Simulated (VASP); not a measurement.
# CsGeBr3 (R3m) in VASP: a series of runs, part 2 of 2

VASP 6.6.1. Earlier steps stand in the parts before.

## 3. Relaxation of cell and atoms, LDA

This run uses another cell than the first one, of 31.27 Å³/atom, 0.859 times its volume.

File INCAR:

```
SYSTEM = CsGeBr3
PREC     = Accurate       ! precision mode
ENCUT    = 600            ! plane-wave cutoff, eV
EDIFF    = 1E-7           ! SCF threshold, eV
ISMEAR   = 0              ! smearing method
SIGMA    = 0.03           ! smearing width, eV
LREAL    = .False.        ! projectors in reciprocal space
LASPH    = .True.         ! aspherical terms in the spheres
NELM     = 80             ! most SCF steps
ALGO     = Normal         ! electronic algorithm
ISIF     = 3              ! what is computed and relaxed
LWAVE    = .False.        ! write WAVECAR
LCHARG   = .False.        ! write CHGCAR
GGA      = CA             ! functional
IBRION   = 2              ! ionic algorithm
NSW      = 90             ! ionic steps
EDIFFG   = -0.005         ! ionic threshold
KPAR     = 2
```

File KPOINTS:

```
regular mesh
0
Gamma
  6 6 5
  0 0 0
```

File POSCAR:

```
CsGeBr3                                 
1.0
    3.8066786921      2.1977869676      3.1146373291
   -3.8066786921      2.1977869676      3.1146373291
    0.0000000000     -4.3955739351      3.1146373291
  Cs              Ge              Br            
     1     1     3
Direct
     0.0043586261201018    0.0043586261201018    0.0043586261201018
     0.5003484441834279    0.5003484441834279    0.5003484441834279
     0.0045669717298008    0.5043629789833353    0.5043629789833347
     0.5043629789833347    0.5043629789833347    0.0045669717298013
     0.5043629789833353    0.0045669717298008    0.5043629789833347
```

Potentials or basis: VASP PAW LDA potentials, release 64 (Cs_sv, Ge_d, Br).

Command:

```sh
cat potpaw_LDA.64/Cs_sv/POTCAR potpaw_LDA.64/Ge_d/POTCAR potpaw_LDA.64/Br/POTCAR > POTCAR
mpirun -np 2 vasp_std > vasp.out
```

OUTCAR:

```text
SYSTEM = CsGeBr3
   PREC = Accurate
   ENCUT = 600
   EDIFF = 1E-7
   ISMEAR = 0
   LREAL = .False.
   LASPH = .True.
   NELM = 80
   ISIF = 3
   GGA = CA
   IBRION = 2
   NSW = 90
   EDIFFG = -0.005

 ion  position               nearest neighbor table
   1  0.004  0.004  0.004-
   2  0.500  0.500  0.500-   4 2.67   3 2.67   5 2.67   4 2.72   3 2.72   5 2.72
   3  0.005  0.504  0.504-   2 2.67   2 2.72
   4  0.504  0.504  0.005-   2 2.67   2 2.72
   5  0.504  0.005  0.504-   2 2.67   2 2.72

  LATTYP: Found a trigonal (rhomboedric) cell.
 ALAT       =     5.3872104017
 COS(alpha) =     0.0013930994

  Lattice vectors:

 A1 = (   3.8066786921,   2.1977869676,   3.1146373291)
 A2 = (  -3.8066786921,   2.1977869676,   3.1146373291)
 A3 = (   0.0000000000,  -4.3955739351,   3.1146373291)

Analysis of symmetry for initial positions (statically):
=====================================================================
 Subroutine PRICEL returns:
 Original cell was already a primitive cell.

 Routine SETGRP: Setting up the symmetry group for a
 trigonal (rhombohedral) supercell.

 Subroutine GETGRP returns: Found  6 space group operations
[... 202 lines left out ...]
  --------------------------------------------------------------------------------------
  -------------------------------------------------------------------------------------
  Total        0.0009273      0.0009273     -0.0340321      0.0000000     -0.0000000      0.0000000
  in kB        0.0095030      0.0095030     -0.3487453      0.0000000     -0.0000000      0.0000000
  external PRESSURE =      -0.1099131 kB  Pullay stress =       0.0000000 kB
[... 299 lines left out ...]
--------------------------------------- Ionic step        9  -------------------------------------------

 number of electron      43.9999996 magnetization

 Free energy of the ion-electron system (eV)
  ---------------------------------------------------
  ext. energy  EPLUGINS =         0.00000000
  ---------------------------------------------------
  free energy    TOTEN  =       -18.23860850 eV

  energy without entropy =      -18.23860850  energy(sigma->0) =      -18.23860850

 E-fermi :   2.4906     XC(G=0):  -8.9792

 val. band max:        2.3499797258   @ k =   0.5000   0.5000   0.4000
 cond. band min:       3.0588336133   @ k =   0.5000   0.5000   0.4000
 fundamental gap:      0.7088538876
 Fermi energy:         2.4906379533

 k-point     1 :       0.0000    0.0000    0.0000
  band No.  band energies     occupation
      1     -22.8430      2.00000
      2     -22.8430      2.00000
      3     -22.8237      2.00000
      4     -22.8237      2.00000
      5     -22.8236      2.00000
      6     -18.8982      2.00000
[... 685 lines left out ...]
     25       6.4478      0.00000
     26       6.5954      0.00000

 [... further k-points ...]

------------------------ aborting loop because EDIFF is reached ----------------------------------------

  FORCE on cell =-STRESS in cart. coord.  units (eV):
  Direction    XX          YY          ZZ          XY          YZ          ZX
  --------------------------------------------------------------------------------------
  -------------------------------------------------------------------------------------
  Total       -0.0096500     -0.0096500      0.0035905      0.0000000      0.0000000      0.0000000
  in kB       -0.0989087     -0.0989087      0.0368007      0.0000000      0.0000000      0.0000000
  external PRESSURE =      -0.0536722 kB  Pullay stress =       0.0000000 kB
[... 20 lines left out ...]
  FREE ENERGIE OF THE ION-ELECTRON SYSTEM (eV)
  ---------------------------------------------------
  free  energy   TOTEN  =       -18.2386085021 eV

  energy  without entropy=      -18.2386085021  energy(sigma->0) =      -18.23860850

 reached required accuracy - stopping structural energy minimisation
```

Run time: 16 min. Hardware: 2 MPI ranks of Intel Xeon Platinum 8375C at 2.90GHz (Ice Lake), shared host; peak memory 0.47 GiB.

What came out:

- Free energy: -18.2386 eV
- Relaxed volume: 31.26 Å³/atom
- Relaxed cell: a = 5.387 Å, b = 5.387 Å, c = 5.387 Å, α = 90.01°, β = 90.01°, γ = 90.01°
- Space group after relaxing (to 0.05 Å): R3m (No. 160)
- Energy gained by relaxing: 0.0 meV/atom
- Ionic steps: 9
- Pressure after relaxing: 0.0 GPa
- Largest force after relaxing: 0.005 eV/Å
- Band gap on the k mesh: 0.71 eV, direct

Forces on the atoms (eV/Å):
```
Cs   0.000  0.000 -0.003
Ge   0.000  0.000  0.005
Br   0.001  0.001 -0.001
Br   0.000 -0.001 -0.001
Br  -0.001  0.001 -0.001
```

Final structure:
```
CELL_PARAMETERS angstrom
3.80946 2.19939 3.10947
-3.80946 2.19939 3.10947
0.00000 -4.39878 3.10947
ATOMIC_POSITIONS crystal
Cs 0.00416 0.00416 0.00416
Ge 0.50062 0.50062 0.50062
Br 0.00478 0.50422 0.50422
Br 0.50422 0.50422 0.00478
Br 0.50422 0.00478 0.50422
```

Caveat: spin-orbit coupling is left out, which moves the levels of the heavy elements; an odd mesh through Γ misses points on the zone boundary, where band edges often lie.

## 4. Relaxation of cell and atoms, r2SCAN

File INCAR:

```
  PREC = Accurate
  ENCUT = 600
  EDIFF = 1E-6
  ISMEAR = 0
  SIGMA = 0.03
  LREAL = F
  LASPH = T
  NELM = 80
  ALGO = Normal
  ISIF = 3
  LWAVE = F
  LCHARG = F
  METAGGA = R2SCAN
  LMIXTAU = T
  IBRION = 2
  NSW = 90
  EDIFFG = -0.01
  KPAR = 2
```

File KPOINTS:

```
regular mesh
0
Gamma
  6 6 5
```

File POSCAR:

```
CsGeBr3
1.0
    3.9692828316      2.2916665113      3.3349688208
   -3.9692828316      2.2916665113      3.3349688208
    0.0000000000     -4.5833330226      3.3349688208
Cs Ge Br
1 1 3
Direct
    0.0013040400      0.0013040400      0.0013040400
    0.4770829100      0.4770829100      0.4770829100
    0.0286681300      0.5054724600      0.5054724600
    0.5054724600      0.5054724600      0.0286681300
    0.5054724600      0.0286681300      0.5054724600
```

Potentials or basis: VASP PAW PBE potentials, release 64 (Cs_sv, Ge_d, Br).

Command:

```sh
cat potpaw_PBE.64/Cs_sv/POTCAR potpaw_PBE.64/Ge_d/POTCAR potpaw_PBE.64/Br/POTCAR > POTCAR
mpirun -np 2 vasp_std > vasp.out
```

Wall time 40 min (2 MPI ranks of Intel Xeon Platinum 8175M at 2.50GHz (Skylake/Cascade Lake), shared host); peak memory 0.61 GiB.

It converged, with:

```
Free energy                            : -84.8882 eV
Relaxed volume                         : 36.51 Å³/atom
Relaxed cell                           : a = 5.674 Å, b = 5.674 Å, c = 5.674 Å, α = 88.67°, β = 88.67°, γ = 88.67°
Space group after relaxing (to 0.05 Å) : R3m (No. 160)
Energy gained by relaxing              : 0.1 meV/atom
Ionic steps                            : 4
Pressure after relaxing                : 0.0 GPa
Largest force after relaxing           : 0.003 eV/Å
Band gap on the k mesh                 : 1.82 eV, direct
```

Forces in eV/Å, atoms in the order of the input:
```
Cs   0.000  0.000  0.002
Ge   0.000  0.000 -0.003
Br   0.000  0.000  0.001
Br   0.000  0.000  0.001
Br   0.000  0.000  0.001
```

Step by step:
| step | energy change (eV) | largest force (eV/Å) | pressure (GPa) | volume (Å³) |
| --- | --- | --- | --- | --- |
| 1 | 0.0000 | 0.0236 | 0.01 | 182.01 |
| 2 | -0.0002 | 0.0169 | 0.03 | 182.06 |
| 3 | -0.0005 | 0.0094 | 0.07 | 182.19 |
| 4 | -0.0006 | 0.0031 | 0.03 | 182.57 |

Final structure:
```
Cs Ge Br
1.0
     3.96568    2.28959    3.35116
    -3.96568    2.28959    3.35116
     0.00000   -4.57918    3.35116
Cs Ge Br
1 1 3
Direct
  0.00139 0.00139 0.00139
  0.47672 0.47672 0.47672
  0.02951 0.50519 0.50519
  0.50519 0.50519 0.02951
  0.50519 0.02951 0.50519
```

Levels at points of the mesh, in eV from the valence-band top:
```csv
k point,band 20,band 21,band 22,band 23,band 24,band 25
"(0.00, 0.00, 0.00)",-2.21,-2.21,-2.15,3.74,4.45,4.45
"(0.50, 0.00, 0.00)",-2.46,-2.34,-1.47,2.65,5.12,5.27
"(0.50, 0.50, 0.00)",-2.51,-1.86,-0.61,2.20,2.36,5.18
```

Caveat: the PAW data sets were made with another functional, which shifts forces and pressure a little; spin-orbit coupling is left out, which moves the levels of the heavy elements; an odd mesh through Γ misses points on the zone boundary, where band edges often lie.

## 5. Relaxation of cell and atoms, r2SCAN

This run uses another cell than the first one, of 36.51 Å³/atom, 1.003 times its volume.

Changes to INCAR since step 4:

```diff
@@ -2,3 +2,3 @@
   ENCUT = 600
-  EDIFF = 1E-6
+  EDIFF = 1E-7
   ISMEAR = 0
@@ -16,3 +16,3 @@
   NSW = 90
-  EDIFFG = -0.01
+  EDIFFG = -0.005
   KPAR = 2
```

KPOINTS is that of step 4.

File POSCAR:

```
CsGeBr3                                 
1.0
    3.9656822137      2.2895876936      3.3511569004
   -3.9656822137      2.2895876936      3.3511569004
    0.0000000000     -4.5791753872      3.3511569004
  Cs              Ge              Br            
     1     1     3
Direct
     0.0013920505509042    0.0013920505509042    0.0013920505509042
     0.4767221165710369    0.4767221165710369    0.4767221165710369
     0.0295081609966794    0.5051888359406901    0.5051888359406901
     0.5051888359406901    0.5051888359406901    0.0295081609966794
     0.5051888359406901    0.0295081609966794    0.5051888359406901
```

Command:

```sh
cat potpaw_PBE.64/Cs_sv/POTCAR potpaw_PBE.64/Ge_d/POTCAR potpaw_PBE.64/Br/POTCAR > POTCAR
mpirun -np 2 vasp_std > vasp.out
```

It took 55 min on 2 MPI ranks of Intel Xeon Platinum 8175M at 2.50GHz (Skylake/Cascade Lake), shared host; peak memory 0.61 GiB.

Results (log left out):

```yaml
Free_energy: -84.8883 eV
Relaxed_volume: 36.63 Å³/atom
Relaxed_cell: a = 5.681 Å, b = 5.681 Å, c = 5.681 Å, α = 88.64°, β = 88.64°, γ = 88.64°
Space_group_after_relaxing_to_0.05_Å: R3m (No. 160)
Energy_gained_by_relaxing: 0.0 meV/atom
Ionic_steps: 6
Pressure_after_relaxing: 0.0 GPa
Band_gap_on_the_k_mesh: 1.83 eV, direct
```

Final structure:
```cif
data_structure
_symmetry_space_group_name_H-M 'P 1'
_symmetry_Int_Tables_number 1
_cell_length_a 5.6808
_cell_length_b 5.6808
_cell_length_c 5.6808
_cell_angle_alpha 88.637
_cell_angle_beta 88.637
_cell_angle_gamma 88.637
_cell_volume 183.17
loop_
_atom_site_label
_atom_site_type_symbol
_atom_site_fract_x
_atom_site_fract_y
_atom_site_fract_z
_atom_site_occupancy
Cs1 Cs 0.00146 0.00146 0.00146 1
Ge1 Ge 0.47641 0.47641 0.47641 1
Br1 Br 0.02974 0.50520 0.50520 1
Br2 Br 0.50520 0.50520 0.02974 1
Br3 Br 0.50520 0.02974 0.50520 1
```

Levels at points of the mesh, in eV from the valence-band top:
| k point | band 20 | band 21 | band 22 | band 23 | band 24 | band 25 |
| --- | --- | --- | --- | --- | --- | --- |
| (0.00, 0.00, 0.00) | -2.20 | -2.20 | -2.14 | 3.74 | 4.46 | 4.46 |
| (0.50, 0.00, 0.00) | -2.45 | -2.33 | -1.46 | 2.67 | 5.12 | 5.27 |
| (0.50, 0.50, 0.00) | -2.50 | -1.85 | -0.60 | 2.21 | 2.38 | 5.18 |

Caveat: the PAW data sets were made with another functional, which shifts forces and pressure a little; spin-orbit coupling is left out, which moves the levels of the heavy elements; an odd mesh through Γ misses points on the zone boundary, where band edges often lie.
